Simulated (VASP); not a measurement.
A run of VASP 6.6.1:

POSCAR

```
SrC2
1.0
   -2.0571500000      2.0571500000      3.3830000000
    2.0571500000     -2.0571500000      3.3830000000
    2.0571500000      2.0571500000     -3.3830000000
Sr C
1 2
Direct
    0.0000000000      0.0000000000      0.0000000000
    0.5880000000      0.5880000000      0.0000000000
    0.4120000000      0.4120000000      0.0000000000
```

INCAR.step1

```
  ALGO = Normal
  EDIFF = 1E-5
  ENCUT = 520
  GGA = PE
  GGA_COMPAT = False
  ISIF = 2
  ISMEAR = 0
  KPAR = 4
  LASPH = True
  LCHARG = False
  LNONCOLLINEAR = True
  LORBIT = 11
  LREAL = False
  LSORBIT = True
  LWAVE = True
  MAGMOM = 0 0 0 0 0 0 0 0 0
  NELM = 80
  PREC = Accurate
  SIGMA = 0.02
```

INCAR.step2

```
  ALGO = Normal
  EDIFF = 1E-7
  ENCUT = 520
  GGA = PE
  GGA_COMPAT = False
  HFSCREEN = 0.2
  ISIF = 2
  ISMEAR = 0
  ISTART = 1
  KPAR = 4
  LASPH = True
  LCHARG = False
  LHFCALC = True
  LNONCOLLINEAR = True
  LORBIT = 11
  LREAL = False
  LSORBIT = True
  LWAVE = False
  MAGMOM = 0 0 0 0 0 0 0 0 0
  NELM = 80
  PREC = Accurate
  PRECFOCK = Fast
  SIGMA = 0.02
```

Contents of KPOINTS:

```
k-points
0
Gamma
  6 6 6
```

Potentials or basis: VASP PAW PBE potentials, release 64 (Sr_sv, C).

Launch:

```sh
$ cat potpaw_PBE.64/Sr_sv/POTCAR potpaw_PBE.64/C/POTCAR > POTCAR
$ cp INCAR.step1 INCAR
$ mpirun -np 4 vasp_ncl > vasp.out
$ cp INCAR.step2 INCAR
$ mpirun -np 4 vasp_ncl > vasp.out
```

Hardware: 4 MPI ranks on Intel(R) Xeon(R) 6975P-C (Granite Rapids) (shared host).

Question: How long does it take, and how much memory?

Answer: It took 38 min on 4 MPI ranks on Intel(R) Xeon(R) 6975P-C (Granite Rapids), on a shared host, peak memory 0.52 GiB a rank. Counts: scf iterations 10, k points 30.
